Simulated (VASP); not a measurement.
# Nb3Sb (Pm-3n) in VASP: single point with r2SCAN

Aim: the single point of Nb3Sb with r2SCAN.

Everything below comes from runs of VASP 6.6.1. Logs are shortened: lines on timing, memory, paths and dates and some standing lists are left out, and cuts for length are marked.

## Step 1: The structure

Symmetry: Pm-3n, No. 223, cubic system. The conventional cell has a = 5.264 Å, b = 5.264 Å, c = 5.264 Å, α = 90.00°, β = 90.00°, γ = 90.00°. Nb (site symmetry -4m2) has 2 Nb at 2.63 Å and 4 Sb at 2.94 Å as nearest neighbours. Sb (site symmetry m-3) is surrounded by 12 Nb at 2.94 Å.

## Step 2: Single point, r2SCAN, non-collinear spin, zero start, spin-orbit coupling

The input, POSCAR:

```
Nb3Sb
1.0
    5.2643000000      0.0000000000      0.0000000000
    0.0000000000      5.2643000000      0.0000000000
    0.0000000000      0.0000000000      5.2643000000
Nb Sb
6 2
Direct
    0.2500000000      0.0000000000      0.5000000000
    0.5000000000      0.7500000000      0.0000000000
    0.7500000000      0.0000000000      0.5000000000
    0.5000000000      0.2500000000      0.0000000000
    0.0000000000      0.5000000000      0.7500000000
    0.0000000000      0.5000000000      0.2500000000
    0.0000000000      0.0000000000      0.0000000000
    0.5000000000      0.5000000000      0.5000000000
```

The input, INCAR.step1:

```
PREC = Accurate
ENCUT = 520
ISMEAR = -1
SIGMA = 0.05
LREAL = F
LASPH = T
NELM = 150
MAGMOM = 0 0 0 0 0 0 0 0 0 0 0 0 0 0 0 0 0 0 0 0 0 0 0 0
LSORBIT = T
GGA_COMPAT = F
LMAXMIX = 4
NBANDS = 106
GGA = PE
ALGO = Normal
EDIFF = 1E-4
LWAVE = T
LCHARG = F
KPAR = 4
```

The input, INCAR.step2:

```
PREC = Accurate
ENCUT = 520
EDIFF = 1E-6
ISMEAR = -1
SIGMA = 0.05
LREAL = F
LASPH = T
NELM = 150
ALGO = Normal
ISIF = 2
LWAVE = F
LCHARG = T
MAGMOM = 0 0 0 0 0 0 0 0 0 0 0 0 0 0 0 0 0 0 0 0 0 0 0 0
LORBIT = 11
LSORBIT = T
GGA_COMPAT = F
LORBMOM = T
LMAXMIX = 4
METAGGA = R2SCAN
LMIXTAU = T
LVHAR = T
NBANDS = 106
ISTART = 1
KPAR = 4
```

The input, KPOINTS:

```
regular mesh
0
Gamma
  6 6 6
```

Potentials or basis: VASP PAW PBE potentials, release 64 (Nb_sv, Sb).

On the command line:

```console
$ cat potpaw_PBE.64/Nb_sv/POTCAR potpaw_PBE.64/Sb/POTCAR > POTCAR
$ cp INCAR.step1 INCAR
$ mpirun -np 4 vasp_ncl > vasp.out
$ cp INCAR.step2 INCAR
$ mpirun -np 4 vasp_ncl > vasp.out
```

OUTCAR:

```text
PREC = Accurate
   ENCUT = 520
   EDIFF = 1E-6
   ISMEAR = -1
   LREAL = F
   LASPH = T
   NELM = 150
   ISIF = 2
   LORBIT = 11
   LSORBIT = T
   METAGGA = R2SCAN
   ISTART = 1

 ion  position               nearest neighbor table
   1  0.250  0.000  0.500-   3 2.63   3 2.63   8 2.94   7 2.94   8 2.94   7 2.94
   2  0.500  0.750  0.000-   4 2.63   4 2.63   8 2.94   8 2.94   7 2.94   7 2.94
   3  0.750  0.000  0.500-   1 2.63   1 2.63   8 2.94   7 2.94   8 2.94   7 2.94
   4  0.500  0.250  0.000-   2 2.63   2 2.63   8 2.94   8 2.94   7 2.94   7 2.94
   5  0.000  0.500  0.750-   6 2.63   6 2.63   8 2.94   7 2.94   7 2.94   8 2.94
   6  0.000  0.500  0.250-   5 2.63   5 2.63   8 2.94   7 2.94   7 2.94   8 2.94
   7  0.000  0.000  0.000-   1 2.94   2 2.94   3 2.94   4 2.94   5 2.94   6 2.94   1 2.94   3 2.94
                             5 2.94   6 2.94   2 2.94   4 2.94
   8  0.500  0.500  0.500-   1 2.94   2 2.94   3 2.94   4 2.94   5 2.94   6 2.94   2 2.94   4 2.94
                             1 2.94   3 2.94   5 2.94   6 2.94

  LATTYP: Found a simple cubic cell.
 ALAT       =     5.2643000000

  Lattice vectors:

 A1 = (   5.2643000000,   0.0000000000,   0.0000000000)
 A2 = (   0.0000000000,   5.2643000000,   0.0000000000)
 A3 = (   0.0000000000,   0.0000000000,   5.2643000000)

Analysis of symmetry for initial positions (statically):
=====================================================================
 Subroutine PRICEL returns:
 Original cell was already a primitive cell.

 Routine SETGRP: Setting up the symmetry group for a
 simple cubic supercell.

 Subroutine GETGRP returns: Found 48 space group operations
 (whereof 24 operations were pure point group operations)
 out of a pool of 48 trial point group operations.

The static configuration has the point symmetry T_h .
 The point group associated with its full space group is O_h .

Analysis of symmetry for dynamics (positions and initial velocities):
=====================================================================
 Subroutine PRICEL returns:
 Original cell was already a primitive cell.

 Routine SETGRP: Setting up the symmetry group for a
 simple cubic supercell.

 Subroutine GETGRP returns: Found 48 space group operations
 (whereof 24 operations were pure point group operations)
 out of a pool of 48 trial point group operations.

The dynamic configuration has the point symmetry T_h .
 The point group associated with its full space group is O_h .

Analysis of structural, dynamic, and magnetic symmetry:
=====================================================================
 Subroutine PRICEL returns:
 Original cell was already a primitive cell.

 Routine SETGRP: Setting up the symmetry group for a
 simple cubic supercell.

 Subroutine GETGRP returns: Found 48 space group operations
 (whereof 24 operations were pure point group operations)
 out of a pool of 48 trial point group operations.

The overall configuration has the point symmetry T_h .
 The point group associated with its full space group is O_h .

 Subroutine INISYM returns: Found 48 space group operations
 (whereof 24 operations are pure point group operations),
 and found     1 'primitive' translations

----------------------------------------------------------------------------------------

                                     Primitive cell

  volume of cell :     145.8888

  direct lattice vectors                    reciprocal lattice vectors
     5.264300000  0.000000000  0.000000000     0.189958779  0.000000000  0.000000000
     0.000000000  5.264300000  0.000000000     0.000000000  0.189958779  0.000000000
     0.000000000  0.000000000  5.264300000     0.000000000  0.000000000  0.189958779

  length of vectors
     5.264300000  5.264300000  5.264300000     0.189958779  0.189958779  0.189958779

  position of ions in fractional coordinates (direct lattice)
     0.250000000  0.000000000  0.500000000
     0.500000000  0.750000000  0.000000000
     0.750000000  0.000000000  0.500000000
     0.500000000  0.250000000  0.000000000
     0.000000000  0.500000000  0.750000000
     0.000000000  0.500000000  0.250000000
     0.000000000  0.000000000  0.000000000
     0.500000000  0.500000000  0.500000000

  ion indices of the primitive-cell ions
   primitive index   ion index
                 1           1
                 2           2
                 3           3
                 4           4
                 5           5
                 6           6
                 7           7
                 8           8

[... 117 lines left out ...]

 E-fermi :  11.8933     XC(G=0): -13.3381

 val. band max:       11.8806405961   @ k =   0.5000   0.5000   0.0000
 cond. band min:      11.9339559044   @ k =   0.5000   0.5000   0.0000
 fundamental gap:      0.0533153083
 Fermi energy:        11.8932955249

 k-point     1 :       0.0000    0.0000    0.0000
  band No.  band energies     occupation
      1     -44.5368      1.00000
      2     -44.5368      1.00000
      3     -44.4503      1.00000
      4     -44.4503      1.00000
      5     -44.4503      1.00000
      6     -44.4503      1.00000
[... 2049 lines left out ...]
     99      14.3788      0.00000
    100      14.3804      0.00000
 [bands above 100 left out]

------------------------ aborting loop because EDIFF is reached ----------------------------------------

  FORCE on cell =-STRESS in cart. coord.  units (eV):
  Direction    XX          YY          ZZ          XY          YZ          ZX
  --------------------------------------------------------------------------------------
  -------------------------------------------------------------------------------------
  Total        1.3736104      1.3736104      1.3736104     -0.0000000      0.0000000     -0.0000000
  in kB       15.0852409     15.0852409     15.0852409     -0.0000000      0.0000000     -0.0000000
  external PRESSURE =      15.0852409 kB  Pullay stress =       0.0000000 kB

 VOLUME and BASIS-vectors are now :
 -----------------------------------------------------------------------------
  energy-cutoff  :      520.00
  volume of cell :      145.89
      direct lattice vectors                 reciprocal lattice vectors
     5.264300000  0.000000000  0.000000000     0.189958779  0.000000000  0.000000000
     0.000000000  5.264300000  0.000000000     0.000000000  0.189958779  0.000000000
     0.000000000  0.000000000  5.264300000     0.000000000  0.000000000  0.189958779

 POSITION                                       TOTAL-FORCE (eV/Angst)
 -----------------------------------------------------------------------------------
      1.31608      0.00000      2.63215         0.000000      0.000000      0.000000
      2.63215      3.94823      0.00000        -0.000000     -0.000000      0.000000
      3.94823      0.00000      2.63215         0.000000     -0.000000     -0.000000
      2.63215      1.31608      0.00000        -0.000000      0.000000     -0.000000
      0.00000      2.63215      3.94823        -0.000000      0.000000      0.000000
      0.00000      2.63215      1.31608        -0.000000      0.000000      0.000000
      0.00000      0.00000      0.00000        -0.000000      0.000000     -0.000000
      2.63215      2.63215      2.63215        -0.000000      0.000000     -0.000000
 -----------------------------------------------------------------------------------
    total drift:                                0.000000     -0.000000      0.000000

  FREE ENERGIE OF THE ION-ELECTRON SYSTEM (eV)
  ---------------------------------------------------
  free  energy   TOTEN  =      -203.9674014272 eV

  energy  without entropy=     -203.9470352541  energy(sigma->0) =     -203.95721834

 orbital moment (x)

 # of ion     p       d       tot
 ----------------------------------------
  1        -0.000  -0.000  -0.000
  2        -0.000   0.000   0.000
  3        -0.000   0.000   0.000
  4        -0.000  -0.000  -0.000
  5         0.000  -0.000  -0.000
  6         0.000   0.000   0.000
  7         0.000   0.000   0.000
  8         0.000   0.000   0.000
 ----------------------------------------
           -0.000  -0.000  -0.000

 orbital moment (y)

 # of ion     p       d       tot
 ----------------------------------------
  1         0.000  -0.000  -0.000
  2        -0.000   0.000   0.000
  3         0.000   0.000   0.000
  4        -0.000   0.000   0.000
  5        -0.000   0.000   0.000
  6        -0.000   0.000   0.000
  7         0.000   0.000   0.000
  8        -0.000   0.000  -0.000
 ----------------------------------------
           -0.000   0.000   0.000

 orbital moment (z)

 # of ion     p       d       tot
 ----------------------------------------
  1         0.000   0.000   0.000
  2         0.000   0.000   0.000
  3         0.000   0.000   0.000
  4         0.000   0.000   0.000
  5         0.000   0.000   0.000
  6         0.000  -0.000  -0.000
  7         0.000   0.000   0.000
  8         0.000   0.000   0.000
 ----------------------------------------
            0.000   0.000   0.000

 Spin-Orbit-Coupling matrix elements

 Ion:    1  E_soc:     -0.1713646
 l=   1
     0.0000000    -0.0258140    -0.0259116
    -0.0258140     0.0000000    -0.0259116
    -0.0259116    -0.0259116     0.0000000
 l=   2
     0.0000000    -0.0005710     0.0000000    -0.0003554    -0.0022127
    -0.0005710     0.0000000    -0.0015916    -0.0005710    -0.0005305
     0.0000000    -0.0015916     0.0000000    -0.0016164     0.0000000
    -0.0003554    -0.0005710    -0.0016164     0.0000000    -0.0005964
    -0.0022127    -0.0005305     0.0000000    -0.0005964     0.0000000
 l=   3
     0.0000000     0.0000000     0.0000000     0.0000000     0.0000000     0.0000000     0.0000000
     0.0000000     0.0000000     0.0000000     0.0000000     0.0000000     0.0000000     0.0000000
     0.0000000     0.0000000     0.0000000     0.0000000     0.0000000     0.0000000     0.0000000
     0.0000000     0.0000000     0.0000000     0.0000000     0.0000000     0.0000000     0.0000000
[... 129 lines left out ...]
 l=   2
     0.0000000    -0.0000670     0.0000000    -0.0000670    -0.0001752
    -0.0000670     0.0000000    -0.0001541    -0.0000670    -0.0000211
     0.0000000    -0.0001541     0.0000000    -0.0001087     0.0000000
    -0.0000670    -0.0000670    -0.0001087     0.0000000    -0.0000665
    -0.0001752    -0.0000211     0.0000000    -0.0000665     0.0000000
 l=   3
     0.0000000     0.0000000     0.0000000     0.0000000     0.0000000     0.0000000     0.0000000
     0.0000000     0.0000000     0.0000000     0.0000000     0.0000000     0.0000000     0.0000000
     0.0000000     0.0000000     0.0000000     0.0000000     0.0000000     0.0000000     0.0000000
     0.0000000     0.0000000     0.0000000     0.0000000     0.0000000     0.0000000     0.0000000
     0.0000000     0.0000000     0.0000000     0.0000000     0.0000000     0.0000000     0.0000000
     0.0000000     0.0000000     0.0000000     0.0000000     0.0000000     0.0000000     0.0000000
     0.0000000     0.0000000     0.0000000     0.0000000     0.0000000     0.0000000     0.0000000

 total charge

# of ion       s       p       d       tot
------------------------------------------
    1        2.176   6.007   2.535  10.717
    2        2.176   6.007   2.535  10.717
    3        2.176   6.007   2.535  10.717
    4        2.176   6.007   2.535  10.717
    5        2.176   6.007   2.535  10.717
    6        2.176   6.007   2.535  10.717
    7        1.038   1.393   0.111   2.542
    8        1.038   1.393   0.111   2.542
--------------------------------------------------
tot         15.130  38.825  15.429  69.384

 magnetization (x)

# of ion       s       p       d       tot
------------------------------------------
    1        0.000  -0.000   0.000  -0.000
    2        0.000   0.000  -0.000   0.000
    3        0.000  -0.000   0.000  -0.000
    4        0.000   0.000  -0.000   0.000
    5       -0.000  -0.000   0.000  -0.000
    6       -0.000  -0.000   0.000  -0.000
    7       -0.000  -0.000   0.000  -0.000
    8       -0.000  -0.000   0.000  -0.000
--------------------------------------------------
tot         -0.000  -0.000  -0.000  -0.000

 magnetization (y)

# of ion       s       p       d       tot
------------------------------------------
    1        0.000  -0.000   0.000  -0.000
    2        0.000  -0.000   0.000   0.000
    3        0.000  -0.000   0.000  -0.000
    4        0.000   0.000   0.000   0.000
    5        0.000  -0.000  -0.000  -0.000
    6        0.000  -0.000  -0.000  -0.000
    7        0.000  -0.000  -0.000  -0.000
    8        0.000   0.000   0.000   0.000
--------------------------------------------------
tot          0.000  -0.000  -0.000  -0.000

 magnetization (z)

# of ion       s       p       d       tot
------------------------------------------
    1        0.000   0.000  -0.000  -0.000
    2        0.000  -0.000  -0.000  -0.000
    3        0.000   0.000   0.000   0.000
    4        0.000   0.000  -0.000  -0.000
    5        0.000  -0.000   0.000   0.000
    6        0.000  -0.000   0.000   0.000
    7       -0.000   0.000  -0.000  -0.000
    8        0.000   0.000  -0.000  -0.000
--------------------------------------------------
tot          0.000  -0.000  -0.000  -0.000
```

Wall time 8.8 min (4 MPI ranks of AMD EPYC 9R45 (Zen 5), shared host); peak memory 0.86 GiB.

What came out:

```
Free energy                                           : -203.9674 eV
Pressure                                              : 1.5 GPa
Net moment                                            : 0.00 μB per cell
Valence electrons inside the program's atomic spheres : Nb 10.72; Sb 2.54
```

Moments on the atoms (μB; x, y, z):
```
Nb  0.00 0.00 0.00
Nb  0.00 0.00 0.00
Nb  0.00 0.00 0.00
Nb  0.00 0.00 0.00
Nb  0.00 0.00 0.00
Nb  0.00 0.00 0.00
Sb  0.00 0.00 0.00
Sb  0.00 0.00 0.00
```

Caveat: the PAW data sets were made with another functional, which shifts forces and pressure a little.
